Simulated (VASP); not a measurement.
# CuTe in VASP: settings compared

Aim: see how the results for CuTe move with the level of theory and the settings. Levels: PBE+D3(BJ), r2SCAN. Tasks: band structure.

Program: VASP 6.6.1. These are calculated values, not measurements. Logs are shortened: lines on timing, memory, paths and dates and some standing lists are left out, and cuts for length are marked.

## (1) Starting point

The cell holds a slab with vacuum, 4 atoms: a = 3.215 Å, b = 3.921 Å, c = 21.877 Å, α = 90.00°, β = 90.00°, γ = 90.00°.

## (2) Band structure, PBE+D3(BJ)

INCAR

```
PREC = Accurate ; ENCUT = 520
EDIFF = 1E-6 ; ISMEAR = 0
SIGMA = 0.03 ; LREAL = F
LASPH = T ; NELM = 80
ALGO = Fast ; ISIF = 2
LWAVE = F ; LCHARG = F
LMAXMIX = 4 ; LDIPOL = T
IDIPOL = 3 ; DIPOL = 0.5 0.5 0.500
GGA = PE ; IVDW = 12
NBANDS = 25 ; LVHAR = T
LVACPOTAV = T ; KPAR = 2
```

KPOINTS

```
Automatic mesh
0
Gamma
  10 8 1
```

POSCAR

```
CuTe                                    
1.0
    3.2152372860      0.0000000000      0.0000000000
    0.0000000000      3.9213492898      0.0000000000
    0.0000000000      0.0000000000     21.8772744000
  Te              Cu            
     2     2
Direct
     0.0000000000000000    0.0000000000000000    0.4107823971829189
     0.5000000000000000    0.5000000000000000    0.5892176028170811
     0.0000000000000000    0.5000000000000000    0.4882352618216894
     0.5000000000000000    0.0000000000000000    0.5117647381783106
```

KPOINTS_OPT

```
explicit points
76
Reciprocal
 0.0000000000  0.0000000000  0.0000000000 1
 0.0714285700  0.0000000000  0.0000000000 1
 0.1428571400  0.0000000000  0.0000000000 1
 0.2142857100  0.0000000000  0.0000000000 1
 0.2857142900  0.0000000000  0.0000000000 1
 0.3571428600  0.0000000000  0.0000000000 1
 0.4285714300  0.0000000000  0.0000000000 1
 0.5000000000  0.0000000000  0.0000000000 1
 0.5000000000  0.0833333300  0.0000000000 1
 0.5000000000  0.1666666700  0.0000000000 1
 0.5000000000  0.2500000000  0.0000000000 1
 0.5000000000  0.3333333300  0.0000000000 1
 0.5000000000  0.4166666700  0.0000000000 1
 0.5000000000  0.5000000000  0.0000000000 1
 0.4375000000  0.5000000000  0.0000000000 1
 0.3750000000  0.5000000000  0.0000000000 1
 0.3125000000  0.5000000000  0.0000000000 1
 0.2500000000  0.5000000000  0.0000000000 1
 0.1875000000  0.5000000000  0.0000000000 1
 0.1250000000  0.5000000000  0.0000000000 1
 0.0625000000  0.5000000000  0.0000000000 1
 0.0000000000  0.5000000000  0.0000000000 1
 0.0000000000  0.4166666700  0.0000000000 1
 0.0000000000  0.3333333300  0.0000000000 1
 0.0000000000  0.2500000000  0.0000000000 1
 0.0000000000  0.1666666700  0.0000000000 1
 0.0000000000  0.0833333300  0.0000000000 1
 0.0000000000  0.0000000000  0.0000000000 1
 0.0416666700  0.0416666700  0.0000000000 1
 0.0833333300  0.0833333300  0.0000000000 1
 0.1250000000  0.1250000000  0.0000000000 1
 0.1666666700  0.1666666700  0.0000000000 1
 0.2083333300  0.2083333300  0.0000000000 1
 0.2500000000  0.2500000000  0.0000000000 1
 0.2916666700  0.2916666700  0.0000000000 1
 0.3333333300  0.3333333300  0.0000000000 1
 0.3750000000  0.3750000000  0.0000000000 1
 0.4166666700  0.4166666700  0.0000000000 1
 0.4583333300  0.4583333300  0.0000000000 1
 0.5000000000  0.5000000000  0.0000000000 1
 0.0000000000  0.0000000000  0.0000000000 1
 0.0060256100  0.0000000000  0.0000000000 1
-0.0060256100  0.0000000000  0.0000000000 1
 0.0175746800  0.0000000000  0.0000000000 1
-0.0175746800  0.0000000000  0.0000000000 1
 0.0000000000  0.0078151400  0.0000000000 1
 0.0000000000 -0.0078151400  0.0000000000 1
 0.0000000000  0.0227941700  0.0000000000 1
 0.0000000000 -0.0227941700  0.0000000000 1
 0.5000000000  0.0000000000  0.0000000000 1
 0.5060256100  0.0000000000  0.0000000000 1
 0.4939743900  0.0000000000  0.0000000000 1
 0.5175746800  0.0000000000  0.0000000000 1
 0.4824253200  0.0000000000  0.0000000000 1
 0.5000000000  0.0078151400  0.0000000000 1
 0.5000000000 -0.0078151400  0.0000000000 1
 0.5000000000  0.0227941700  0.0000000000 1
 0.5000000000 -0.0227941700  0.0000000000 1
 0.5000000000  0.5000000000  0.0000000000 1
 0.5060256100  0.5000000000  0.0000000000 1
 0.4939743900  0.5000000000  0.0000000000 1
 0.5175746800  0.5000000000  0.0000000000 1
 0.4824253200  0.5000000000  0.0000000000 1
 0.5000000000  0.5078151400  0.0000000000 1
 0.5000000000  0.4921848600  0.0000000000 1
 0.5000000000  0.5227941700  0.0000000000 1
 0.5000000000  0.4772058300  0.0000000000 1
 0.0000000000  0.5000000000  0.0000000000 1
 0.0060256100  0.5000000000  0.0000000000 1
-0.0060256100  0.5000000000  0.0000000000 1
 0.0175746800  0.5000000000  0.0000000000 1
-0.0175746800  0.5000000000  0.0000000000 1
 0.0000000000  0.5078151400  0.0000000000 1
 0.0000000000  0.4921848600  0.0000000000 1
 0.0000000000  0.5227941700  0.0000000000 1
 0.0000000000  0.4772058300  0.0000000000 1
```

Potentials or basis: VASP PAW PBE potentials, release 64 (Te, Cu).

Run with:

```console
cat potpaw_PBE.64/Te/POTCAR potpaw_PBE.64/Cu/POTCAR > POTCAR
mpirun -np 2 vasp_std > vasp.out
```

OUTCAR:

```text
PREC = Accurate
   ENCUT = 520
   EDIFF = 1E-6
   ISMEAR = 0
   LREAL = F
   LASPH = T
   NELM = 80
   ISIF = 2
   GGA = PE
   IVDW = 12
 IVDW          = 12

 ion  position               nearest neighbor table
   1  0.000  0.000  0.411-   3 2.59   3 2.59   4 2.73   4 2.73
   2  0.500  0.500  0.589-   4 2.59   4 2.59   3 2.73   3 2.73
   3  0.000  0.500  0.488-   4 2.59   4 2.59   4 2.59   4 2.59   1 2.59   1 2.59   2 2.73   2 2.73

   4  0.500  0.000  0.512-   3 2.59   3 2.59   3 2.59   3 2.59   2 2.59   2 2.59   1 2.73   1 2.73

  LATTYP: Found a simple orthorhombic cell.
 ALAT       =     3.2152372860
 B/A-ratio  =     1.2196142745
 C/A-ratio  =     6.8042487860

  Lattice vectors:

 A1 = (   3.2152372860,   0.0000000000,   0.0000000000)
 A2 = (   0.0000000000,   3.9213492898,   0.0000000000)
 A3 = (   0.0000000000,   0.0000000000,  21.8772744000)

Analysis of symmetry for initial positions (statically):
=====================================================================
 Subroutine PRICEL returns:
 Original cell was already a primitive cell.

 Routine SETGRP: Setting up the symmetry group for a
 simple orthorhombic supercell.

 Subroutine GETGRP returns: Found  8 space group operations
 (whereof  4 operations were pure point group operations)
 out of a pool of  8 trial point group operations.

The static configuration has the point symmetry C_2v.
 The point group associated with its full space group is D_2h.

Analysis of symmetry for dynamics (positions and initial velocities):
=====================================================================
 Subroutine PRICEL returns:
 Original cell was already a primitive cell.

 Routine SETGRP: Setting up the symmetry group for a
 simple orthorhombic supercell.

 Subroutine GETGRP returns: Found  8 space group operations
 (whereof  4 operations were pure point group operations)
 out of a pool of  8 trial point group operations.

The dynamic configuration has the point symmetry C_2v.
 The point group associated with its full space group is D_2h.

 Subroutine INISYM returns: Found  8 space group operations
 (whereof  4 operations are pure point group operations),
 and found     1 'primitive' translations

----------------------------------------------------------------------------------------

                                     Primitive cell

  volume of cell :     275.8302

  direct lattice vectors                    reciprocal lattice vectors
     3.215237286  0.000000000  0.000000000     0.311019036  0.000000000  0.000000000
     0.000000000  3.921349290  0.000000000     0.000000000  0.255014263  0.000000000
     0.000000000  0.000000000 21.877274400     0.000000000  0.000000000  0.045709533

[... 97 lines left out ...]
   PSTRESS=    0.0 pullay stress
   NELECT =      34.0000    total number of electrons
   NUPDOWN=      -1.0000    fix difference up-down
   EMIN   =  10.00;   EMAX   =-10.00  energy-range for DOS
   EFERMI =   0.00;   METHOD = LEGACY
   ISMEAR =     0;   SIGMA  =   0.03  broadening in eV -4-tet -1-fermi 0-gaus
   EFERMI_NEDOS =   21; number of points for ismear=-14 and -15
   IALGO  =     68    algorithm
   IMIX   =      4    mixing-type and parameters
     AMIX     =   0.40;   BMIX     =  1.00
     AMIX_MAG =   1.60;   BMIX_MAG =  1.00
  volume/ion in A,a.u.               =      68.96       465.35
  Fermi-wavevector in a.u.,A,eV,Ry     =   0.814743  1.539641  9.031627  0.663806
  Thomas-Fermi vector in A             =   1.924705
   LORBIT       =      0    0 simple, 1 ext, 2 COOP (PROOUT), +10 PAW based schemes
   GGA     = PE    functional components
   LHFCALC =     F    Hartree Fock is set to
   AEXX    =    0.0000 exact exchange contribution
   IVDW    =    12    specifies the selected vdW correction
   LEPSILON=     F    determine dielectric tensor
   LRPA    =     F    only Hartree local field effects (RPA)
 non-spin polarized calculation
 RMM-DIIS sequential band-by-band and
 Gauss-broadening in eV      SIGMA  =   0.03
  energy-cutoff  :      520.00
  volume of cell :      275.83
 maximum number of plane-waves:      7492
 NGX is ok and might be reduce to    24
   NGX = 11   NGY = 15   NGZ = 81

 number of electron      34.0000030 magnetization

 dipolmoment           0.000000      0.000000     -0.000000 electrons x Angstroem

 Free energy of the ion-electron system (eV)
  ---------------------------------------------------
  ext. energy  EPLUGINS =         0.00000000
  ---------------------------------------------------
  free energy    TOTEN  =       -13.96427499 eV

  energy without entropy =      -13.96232409  energy(sigma->0) =      -13.96329954

 E-fermi :  -0.8997     XC(G=0):  -3.8114

 val. band max:       -0.9000222164   @ k =   0.2000   0.1250   0.0000
 cond. band min:      -0.8608233183   @ k =   0.2000   0.3750   0.0000
 fundamental gap:      0.0391988981
 Fermi energy:        -0.8997241668

 k-point     1 :       0.0000    0.0000    0.0000
  band No.  band energies     occupation
      1     -13.7461      2.00000
      2     -13.1131      2.00000
      3      -7.0009      2.00000
      4      -5.4444      2.00000
      5      -5.0213      2.00000
      6      -4.4471      2.00000
[... 661 lines left out ...]
     24       5.0732      0.00000
     25       6.3602      0.00000

 [... further k-points ...]

------------------------ aborting loop because EDIFF is reached ----------------------------------------

 Edisp (eV)   -1.43026

 E8    (eV) :    -0.6713

  FORCE on cell =-STRESS in cart. coord.  units (eV):
  Direction    XX          YY          ZZ          XY          YZ          ZX
  --------------------------------------------------------------------------------------
  -------------------------------------------------------------------------------------
  Total      -0.01980    -0.02847    -0.04470     0.00000     0.00000     0.00000
  in kB      -0.11498    -0.16536    -0.25965     0.00000     0.00000     0.00000
  external pressure =       -0.18 kB  Pullay stress =        0.00 kB

 VOLUME and BASIS-vectors are now :
 -----------------------------------------------------------------------------
  energy-cutoff  :      520.00
  volume of cell :      275.83
      direct lattice vectors                 reciprocal lattice vectors
     3.215237286  0.000000000  0.000000000     0.311019036  0.000000000  0.000000000
     0.000000000  3.921349290  0.000000000     0.000000000  0.255014263  0.000000000
     0.000000000  0.000000000 21.877274400     0.000000000  0.000000000  0.045709533

 POSITION                                       TOTAL-FORCE (eV/Angst)
 -----------------------------------------------------------------------------------
      0.00000      0.00000      8.98680         0.000000      0.000000      0.002159
      1.60762      1.96067     12.89048         0.000000      0.000000     -0.002159
      0.00000      1.96067     10.68126         0.000000      0.000000      0.001633
      1.60762      0.00000     11.19602         0.000000      0.000000     -0.001633
 -----------------------------------------------------------------------------------
    total drift:                                0.000000      0.000000      0.000000

  FREE ENERGIE OF THE ION-ELECTRON SYSTEM (eV)
  ---------------------------------------------------
  free  energy   TOTEN  =       -15.3945314294 eV

  energy  without entropy=      -15.3925805355  energy(sigma->0) =      -15.39355598

 vacuum level on the upper side and lower side of the slab         3.564         3.564
```

It took 2.6 min on 2 MPI ranks of AMD EPYC 9R45 (Zen 5), shared host; peak memory 0.56 GiB.

What came out:

- Free energy: -15.3945 eV
- Band gap along the path: none (metal or under the smearing width)
- Dispersion energy per atom: -0.358 eV
- Work function of the upper face: 4.46 eV
- Work function of the lower face: 4.46 eV

Forces in eV/Å, atoms in the order of the input:
```
Te   0.000  0.000  0.002
Te   0.000  0.000 -0.002
Cu   0.000  0.000  0.002
Cu   0.000  0.000 -0.002
```

Levels at points of the mesh, in eV from the Fermi level:
```
           k point  band 15  band 16  band 17  band 18  band 19  band 20
(0.00, 0.00, 0.00)    -1.72     0.25     1.61     2.21     2.74     3.18
(0.50, 0.00, 0.00)    -1.10    -1.10     0.80     0.80     2.26     2.26
(0.00, 0.50, 0.00)    -1.89    -1.89     2.50     2.50     2.74     2.74
(0.50, 0.50, 0.00)    -1.78    -1.78    -1.49    -1.49     2.99     2.99
```

Caveat: spin-orbit coupling is left out, which moves the levels of the heavy elements.

(Continued in part 2 of 2.)
